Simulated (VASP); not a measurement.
**Co3Sn2S2: the relaxed cell at several levels**

Aim: relax Co3Sn2S2 at several levels and hold each cell against experiment. The levels: LDA, PBEsol, r2SCAN, r2SCAN + rVV10 and SCAN. The start is a cell from a database of measured crystal structures.

Method: LDA, spin-polarised from a ferromagnetic start; plane waves and PAW (Co, Sn_d, S), in the first sound run; inputs show where later runs differ, in VASP 6.6.1.

**What experiment says.**

For Co3Sn2S2, rhombohedral shandite-type (polycrystalline, solid-state reaction, 10 K), “Unusual exchange couplings and intermediate temperature Weyl state in Co3Sn2S2” (2021, arxiv:2102.07050) gives, by neutron powder diffraction, Rietveld: lattice constant a (a, hexagonal setting) 5.359 ± 0.003 Å; lattice constant c (c, hexagonal setting) 13.115 ± 0.002 Å.

Report form: the programs' logs are mostly left out.

## Step 1: Starting point

Before any relaxation, the start is as follows. Symmetry: R-3m, No. 166, trigonal system. Conventional cell: a = 5.357 Å, b = 5.357 Å, c = 13.127 Å, α = 90.00°, β = 90.00°, γ = 120.00°. Nearest to Co lie 2 S at 2.17 Å. Nearest to Sn lie 6 Co at 2.68 Å and 2 S at 2.85 Å. Sn has 6 Co at 2.68 Å and 6 S at 3.16 Å nearest. Nearest to S lie 3 Co at 2.17 Å and 4 Sn at 2.85 to 3.16 Å. Farther neighbours and most contacts between anions are not listed.

## Step 2: Relaxation with LDA

The start need not lie at this functional's minimum. ISIF = 3 frees volume, shape and positions, and EDIFFG sets the threshold on forces and stress at which the search stops. LDA, the lowest rung, knows the local density alone.

Input file INCAR:

```
SYSTEM = Co3Sn2S2
PREC = Accurate
ENCUT = 520
EDIFF = 1E-06
NELM = 100
ISMEAR = -1
SIGMA = 0.05
LREAL = .FALSE.
ALGO = Normal
GGA = CA
NBANDS = 49
ISPIN = 2
MAGMOM = 2 2 2 0 0 0 0
LASPH = .TRUE.
LMAXMIX = 4
LORBIT = 11
LWAVE = .FALSE.
LCHARG = .FALSE.
KPAR = 8
IBRION = 2
NSW = 60
ISIF = 3
EDIFFG = -0.01
```

Input file POSCAR:

```
Co3Sn2S2
1.0
    2.6786950000      1.5465452793      4.3758000000
   -2.6786950000      1.5465452793      4.3758000000
    0.0000000000     -3.0930905587      4.3758000000
Co Sn S
3 2 2
Direct
    0.0000000000      0.0000000000      0.5000000000
    0.5000000000      0.0000000000      0.0000000000
    0.0000000000      0.5000000000      0.0000000000
    0.5000000000      0.5000000000      0.5000000000
    0.0000000000      0.0000000000      0.0000000000
    0.2830000000      0.2830000000      0.2830000000
    0.7170000000      0.7170000000      0.7170000000
```

Input file KPOINTS:

```
Automatic mesh
0
Gamma
5 5 5
0 0 0
```

The projector-augmented-wave data sets are Co, Sn_d and S (PBE family, release 64).

Run with:

```console
mpirun -np 8 vasp_std
```

Run time: 2.7 min. Hardware: 8 MPI ranks of AMD EPYC 7R43, shared host; peak memory 2.6 GiB; 21 min of CPU time.

The moments of the start collapse, so the state is non-magnetic; other starts or orders were not tried. The k-mesh is coarse for a metal. The PAW data sets were made with PBE, though LDA sets exist; this is a small mismatch. The run keeps the 12 symmetry operations of its start, so it cannot find a distortion of lower symmetry.

The steps of the relaxation:

| step | energy less that of the first step (eV) | largest force (eV/Å) | pressure (GPa) | volume (Å³) |
| --- | --- | --- | --- | --- |
| 1 | 0.0000 | 0.9626 | -8.73 | 108.77 |
| 2 | 0.1189 | 1.9443 | 13.76 | 95.97 |
| 3 | -0.1979 | 0.1513 | -0.46 | 102.77 |
| 4 | -0.1980 | 0.1775 | -0.21 | 102.65 |
| 5 | -0.2004 | 0.0501 | -0.05 | 102.31 |
| 6 | -0.2006 | 0.0009 | 0.02 | 102.18 |

| conventional cell, symmetrised | before | after | change |
| --- | --- | --- | --- |
| a (Å) | 5.357 | 5.245 | -2.1 % |
| b (Å) | 5.357 | 5.245 | -2.1 % |
| c (Å) | 13.127 | 12.868 | -2.0 % |
| volume (Å³/atom) | 15.54 | 14.60 | -6.1 % |

Final coordinates:

```cif
data_structure
_symmetry_space_group_name_H-M 'P 1'
_symmetry_Int_Tables_number 1
_cell_length_a 5.2505
_cell_length_b 5.2505
_cell_length_c 5.2505
_cell_angle_alpha 59.927
_cell_angle_beta 59.927
_cell_angle_gamma 59.927
_cell_volume 102.18
loop_
_atom_site_label
_atom_site_type_symbol
_atom_site_fract_x
_atom_site_fract_y
_atom_site_fract_z
_atom_site_occupancy
Co1 Co 0.00000 0.00000 0.50000 1
Co2 Co 0.50000 0.00000 0.00000 1
Co3 Co 0.00000 0.50000 0.00000 1
Sn4 Sn 0.50000 0.50000 0.50000 1
Sn5 Sn 0.00000 0.00000 0.00000 1
S6 S 0.28224 0.28224 0.28224 1
S7 S 0.71776 0.71776 0.71776 1
```

This step gave:

```
electrons                       : 67
bands                           : 49
irreducible k-points            : 19
symmetry operations             : 12
free energy (TOTEN)             : -46.37 eV
energy at zero smearing         : -46.35 eV
Fermi energy                    : 10.39 eV
pressure                        : 0.01618 GPa
metallic                        : yes
SCF cycles over all ionic steps : 62
```

The spin moment in the PAW sphere vanishes on all atoms.

It ends with a largest force of 0.001 eV/Å and a pressure of 0.02 GPa. The volume lies -6.1 % from that of the database's start, which holds the thermal and zero-point expansion of its experiment. LDA is known to overbind. The conventional cell has a = 5.245 and c = 12.868 Å. The moments are lost on the way, which shrinks a magnet's cell; a magnetic solution may have been missed.

## Step 3: Relaxation with PBEsol

This step: PBEsol, spin-polarised from a ferromagnetic start; plane waves and PAW (Co, Sn_d, S) (VASP 6.6.1).

PBEsol restores the gradient expansion of exchange and is tuned for the cells of solids.

Edit INCAR of step 2 so:

```diff
@@ -9,3 +9,3 @@
 ALGO = Normal
-GGA = CA
+GGA = PS
 NBANDS = 49
```

POSCAR is that of step 2.

KPOINTS is that of step 2.

Run with:

```console
mpirun -np 8 vasp_std
```

The job ended after 3 min (8 MPI ranks; peak memory 3.1 GiB; 24 min of CPU time).

The magnetic state follows from one typed start and may not be the lowest. The PAW data sets were made with PBE, which is usual practice but a small mismatch for other functionals.

Step by step:

| step | energy less that of the first step (eV) | largest force (eV/Å) | pressure (GPa) | volume (Å³) |
| --- | --- | --- | --- | --- |
| 1 | 0.0000 | 0.7504 | -5.40 | 108.77 |
| 2 | 0.0357 | 1.0785 | 7.49 | 100.72 |
| 3 | -0.0802 | 0.0073 | -0.12 | 104.98 |
| 4 | -0.0802 | 0.0242 | 0.01 | 104.91 |
| 5 | -0.0805 | 0.0096 | 0.04 | 104.84 |
| 6 | -0.0805 | 0.0020 | 0.06 | 104.81 |

| conventional cell, symmetrised | before | after | change |
| --- | --- | --- | --- |
| a (Å) | 5.357 | 5.290 | -1.3 % |
| b (Å) | 5.357 | 5.290 | -1.3 % |
| c (Å) | 13.127 | 12.976 | -1.1 % |
| volume (Å³/atom) | 15.54 | 14.97 | -3.6 % |

The atoms that moved most (Å, as changes of fractional coordinates times the final cell):

| atom | dx | dy | dz | length |
| --- | --- | --- | --- | --- |
| S7 | 0.000 | 0.000 | 0.015 | 0.015 |
| S6 | 0.000 | 0.000 | -0.015 | 0.015 |

The relaxed structure:

```cif
data_structure
_symmetry_space_group_name_H-M 'P 1'
_symmetry_Int_Tables_number 1
_cell_length_a 5.2949
_cell_length_b 5.2949
_cell_length_c 5.2949
_cell_angle_alpha 59.933
_cell_angle_beta 59.933
_cell_angle_gamma 59.933
_cell_volume 104.81
loop_
_atom_site_label
_atom_site_type_symbol
_atom_site_fract_x
_atom_site_fract_y
_atom_site_fract_z
_atom_site_occupancy
Co1 Co 0.00000 0.00000 0.50000 1
Co2 Co 0.50000 0.00000 0.00000 1
Co3 Co 0.00000 0.50000 0.00000 1
Sn4 Sn 0.50000 0.50000 0.50000 1
Sn5 Sn 0.00000 0.00000 0.00000 1
S6 S 0.28181 0.28181 0.28181 1
S7 S 0.71819 0.71819 0.71819 1
```

This step gave:

- free energy (TOTEN): -43.62 eV
- energy at zero smearing: -43.61 eV
- Fermi energy: 10.15 eV
- pressure: 0.05791 GPa
- moment of the cell, from the last line of the log: 0.8906 μB
- SCF cycles over all ionic steps: 58

Spin moment in the PAW sphere by atom:

| atom | spin moment in the PAW sphere (μB) |
| --- | --- |
| Co1 | 0.301 |
| Co2 | 0.301 |
| Co3 | 0.301 |
| Sn4 | -0.008 |
| Sn5 | -0.013 |
| S6 | 0.010 |
| S7 | 0.010 |

It ends at 14.97 Å³/atom, -3.6 % from the start, with 0.06 GPa left. The conventional cell has a = 5.290 and c = 12.976 Å. The largest moment is 0.30 μB.

## Step 4: Relaxation with r2SCAN

This step: r2SCAN, spin-polarised from a ferromagnetic start; plane waves and PAW (Co, Sn_d, S) (VASP 6.6.1).

r2SCAN adds the kinetic-energy density, costs more than a GGA and is run with LASPH.

Edit INCAR of step 3 so:

```diff
@@ -9,3 +9,4 @@
 ALGO = Normal
-GGA = PS
+METAGGA = R2SCAN
+LASPH = .TRUE.
 NBANDS = 49
@@ -13,3 +14,2 @@
 MAGMOM = 2 2 2 0 0 0 0
-LASPH = .TRUE.
 LMAXMIX = 4
```

POSCAR is that of step 3.

KPOINTS is that of step 3.

Run with:

```console
mpirun -np 8 vasp_std
```

Run time: 11 min. Hardware: 8 MPI ranks; peak memory 3.4 GiB.

Step by step:

| step | energy less that of the first step (eV) | largest force (eV/Å) | pressure (GPa) | volume (Å³) |
| --- | --- | --- | --- | --- |
| 1 | 0.0000 | 0.7380 | -2.14 | 108.77 |
| 2 | -0.0058 | 0.3670 | 3.49 | 105.52 |
| 3 | -0.0285 | 0.1845 | 0.78 | 107.03 |
| 4 | -0.0338 | 0.0397 | 0.23 | 107.81 |
| 5 | -0.0341 | 0.0160 | 0.00 | 108.12 |
| 6 | -0.0341 | 0.0010 | 0.06 | 108.05 |
| 7 | -0.0341 | 0.0058 | 0.00 | 108.07 |

| conventional cell, symmetrised | before | after | change |
| --- | --- | --- | --- |
| a (Å) | 5.357 | 5.363 | +0.1 % |
| b (Å) | 5.357 | 5.363 | +0.1 % |
| c (Å) | 13.127 | 13.014 | -0.9 % |
| volume (Å³/atom) | 15.54 | 15.44 | -0.6 % |

The atoms that moved most (Å, as changes of fractional coordinates times the final cell):

| atom | dx | dy | dz | length |
| --- | --- | --- | --- | --- |
| S7 | 0.000 | 0.000 | 0.033 | 0.033 |
| S6 | 0.000 | 0.000 | -0.033 | 0.033 |

The relaxed structure:

```xyz
7
Lattice="2.6817 1.5483 4.3379 -2.6817 1.5483 4.3379 0.0000 -3.0966 4.3379" Properties=species:S:1:pos:R:3 pbc="T T T"
Co    0.0000   -1.5483    2.1690
Co    1.3409    0.7742    2.1690
Co   -1.3409    0.7742    2.1690
Sn    0.0000    0.0000    6.5069
Sn    0.0000    0.0000    0.0000
S     0.0000    0.0000    3.6497
S     0.0000    0.0000    9.3641
```

It ends at 15.44 Å³/atom, -0.6 % from the start, with 0.00 GPa left. The conventional cell has a = 5.363 and c = 13.014 Å. The largest moment is 0.43 μB.

## Step 5: Relaxation with r2SCAN + rVV10

This step: r2SCAN with rVV10, spin-polarised from a ferromagnetic start; plane waves and PAW (Co, Sn_d, S) (VASP 6.6.1).

LUSE_VDW switches on a nonlocal correlation term for dispersion.

Edit INCAR of step 4 so:

```diff
@@ -10,2 +10,6 @@
 METAGGA = R2SCAN
+LUSE_VDW = .TRUE.
+IVDW_NL = 2
+BPARAM = 11.95
+CPARAM = 0.0093
 LASPH = .TRUE.
```

POSCAR is that of step 4.

KPOINTS is that of step 4.

Run with:

```console
mpirun -np 8 vasp_std
```

The job ended after 17 min (8 MPI ranks; peak memory 5.2 GiB).

The steps of the relaxation:

| step | energy less that of the first step (eV) | largest force (eV/Å) | pressure (GPa) | volume (Å³) |
| --- | --- | --- | --- | --- |
| 1 | 0.0000 | 0.6972 | -3.41 | 108.77 |
| 2 | 0.0117 | 0.6234 | 4.95 | 103.64 |
| 3 | -0.0401 | 0.1241 | 0.35 | 106.31 |
| 4 | -0.0419 | 0.0334 | 0.09 | 106.67 |
| 5 | -0.0420 | 0.0161 | -0.03 | 106.86 |
| 6 | -0.0420 | 0.0011 | -0.01 | 106.80 |

| conventional cell, symmetrised | before | after | change |
| --- | --- | --- | --- |
| a (Å) | 5.357 | 5.339 | -0.3 % |
| b (Å) | 5.357 | 5.339 | -0.3 % |
| c (Å) | 13.127 | 12.979 | -1.1 % |
| volume (Å³/atom) | 15.54 | 15.26 | -1.8 % |

The atoms that moved most (Å, as changes of fractional coordinates times the final cell):

| atom | dx | dy | dz | length |
| --- | --- | --- | --- | --- |
| S7 | 0.000 | 0.000 | 0.024 | 0.024 |
| S6 | 0.000 | 0.000 | -0.024 | 0.024 |

The relaxed structure:

```cif
data_structure
_symmetry_space_group_name_H-M 'P 1'
_symmetry_Int_Tables_number 1
_cell_length_a 5.3121
_cell_length_b 5.3121
_cell_length_c 5.3121
_cell_angle_alpha 60.334
_cell_angle_beta 60.334
_cell_angle_gamma 60.334
_cell_volume 106.80
loop_
_atom_site_label
_atom_site_type_symbol
_atom_site_fract_x
_atom_site_fract_y
_atom_site_fract_z
_atom_site_occupancy
Co1 Co 0.00000 0.00000 0.50000 1
Co2 Co 0.50000 0.00000 0.00000 1
Co3 Co 0.00000 0.50000 0.00000 1
Sn4 Sn 0.50000 0.50000 0.50000 1
Sn5 Sn 0.00000 0.00000 0.00000 1
S6 S 0.28118 0.28118 0.28118 1
S7 S 0.71882 0.71882 0.71882 1
```

It ends at 15.26 Å³/atom, -1.8 % from the start, with -0.01 GPa left. The conventional cell has a = 5.339 and c = 12.979 Å. The largest moment is 0.42 μB. Against plain r2SCAN, the dispersion term moves a by -0.5 % and c by -0.3 %.

## Step 6: Relaxation with SCAN

This step: SCAN, spin-polarised from a ferromagnetic start; plane waves and PAW (Co, Sn_d, S) (VASP 6.6.1).

SCAN adds the kinetic-energy density; it is numerically more delicate than r2SCAN.

Edit INCAR of step 5 so:

```diff
@@ -9,7 +9,3 @@
 ALGO = Normal
-METAGGA = R2SCAN
-LUSE_VDW = .TRUE.
-IVDW_NL = 2
-BPARAM = 11.95
-CPARAM = 0.0093
+METAGGA = SCAN
 LASPH = .TRUE.
```

POSCAR is that of step 5.

KPOINTS is that of step 5.

Run with:

```console
mpirun -np 8 vasp_std
```

Elapsed: 22 min, on 8 MPI ranks; peak memory 3.3 GiB.

It ends at 15.33 Å³/atom, -1.4 % from the start, with 0.00 GPa left. The conventional cell has a = 5.348 and c = 12.995 Å. The largest moment is 0.42 μB.

## Step 7: The cells as a table

This step: relaxed cells at several levels; plane waves and PAW (VASP 6.6.1).

Derived from the runs above.

Lengths are those of the conventional cell; cost is the wall time of each run, as given at its step, times its ranks, without the set-up around it. Results by level, by row:

| level | volume (Å³/atom) | change from the start (%) | a (Å) | c (Å) | largest site moment (μB) | cost (core minutes) |
| --- | --- | --- | --- | --- | --- | --- |
| LDA | 14.6 | -6.1 | 5.245 | 12.87 | 0 | 21.5 |
| PBEsol | 14.97 | -3.6 | 5.29 | 12.98 | 0.301 | 24.4 |
| r2SCAN | 15.44 | -0.6 | 5.363 | 13.01 | 0.426 | 89.5 |
| r2SCAN + rVV10 | 15.26 | -1.8 | 5.339 | 12.98 | 0.421 | 133 |
| SCAN | 15.33 | -1.4 | 5.348 | 12.99 | 0.425 | 177 |

## Step 8: Results

```json
{"volume, LDA": "14.60 Å³/atom", "volume, PBEsol": "14.97 Å³/atom", "volume, r2SCAN": "15.44 Å³/atom", "volume, r2SCAN + rVV10": "15.26 Å³/atom", "volume, SCAN": "15.33 Å³/atom"}
```

What this shows: For Co3Sn2S2 the levels give volumes between 14.60 Å³/atom (LDA) and 15.44 Å³/atom (r2SCAN), a spread of 5.8 %, while the cost of the finished runs spans a factor of 8.2. Within 1 % of experiment on every length: r2SCAN and SCAN. The nearest is r2SCAN. Thermal and zero-point expansion, often some tenths of a per cent in length, bear on this order: with the measured lengths lowered by an assumed 0.4 % the nearest is still r2SCAN. The costs hold the number of ionic steps as well as the price of the functional. LDA ended without moments and the others with them, so the comparison mixes magnetic states. Adding rVV10 to r2SCAN changes the volume by -1.2 % (a by -0.5 % and c by -0.3 %). Within 0.02 Å all end in space group R-3m; the runs can't lower the symmetry of the start. Only the typed magnetic starts were tried, so the magnetic ground state may differ and with it the other results. The largest site moment differs between levels, from 0.00 μB (LDA) to 0.43 μB (r2SCAN); larger moments and larger volumes go together in magnets, so the two can't be judged apart. Each is a single relaxation on the plane waves of the start cell, so larger changes of volume carry a basis-set error that was not tested here.

Calculation against experiment:

```
              quantity  measured              LDA           PBEsol           r2SCAN   r2SCAN + rVV10             SCAN
lattice constant a (Å)     5.359   5.245 (-2.1 %)   5.290 (-1.3 %)   5.363 (+0.1 %)   5.339 (-0.4 %)   5.348 (-0.2 %)
lattice constant c (Å)    13.115  12.868 (-1.9 %)  12.976 (-1.1 %)  13.014 (-0.8 %)  12.979 (-1.0 %)  12.995 (-0.9 %)
```

Measured values from arxiv:2102.07050 (2021).

How well it matches: For the lattice constant a, of the levels listed nearest comes r2SCAN (+0.1 %) and farthest LDA (-2.1 %). For the lattice constant c, of the levels listed nearest comes r2SCAN (-0.8 %) and farthest LDA (-1.9 %). The magnetic state of these runs (an ordered one) need not be that of the sample, so the match is not graded. Zero-point motion and thermal expansion (measured at up to 10 K) are not in the computed lattice constants.

[Lines on the potential files, build, host, timing and source positions are cut from VASP's logs without a mark.]

[Logs are printed without paths, hosts, clocks, repeated set-up lines and the standing remarks that a program may print on its own settings, such as how far it seeks lower states.]

[Hosts, paths, dates, database ids (printed as entryN), source tags and the programs' standing remarks are cut or masked in the printed files.]

[A measured line is paired with the nearest computed mode of its activity, which favours agreement.]

[In band tables of VASP the shares of atoms and orbitals are scaled to a sum of 1 inside the atoms' spheres.]
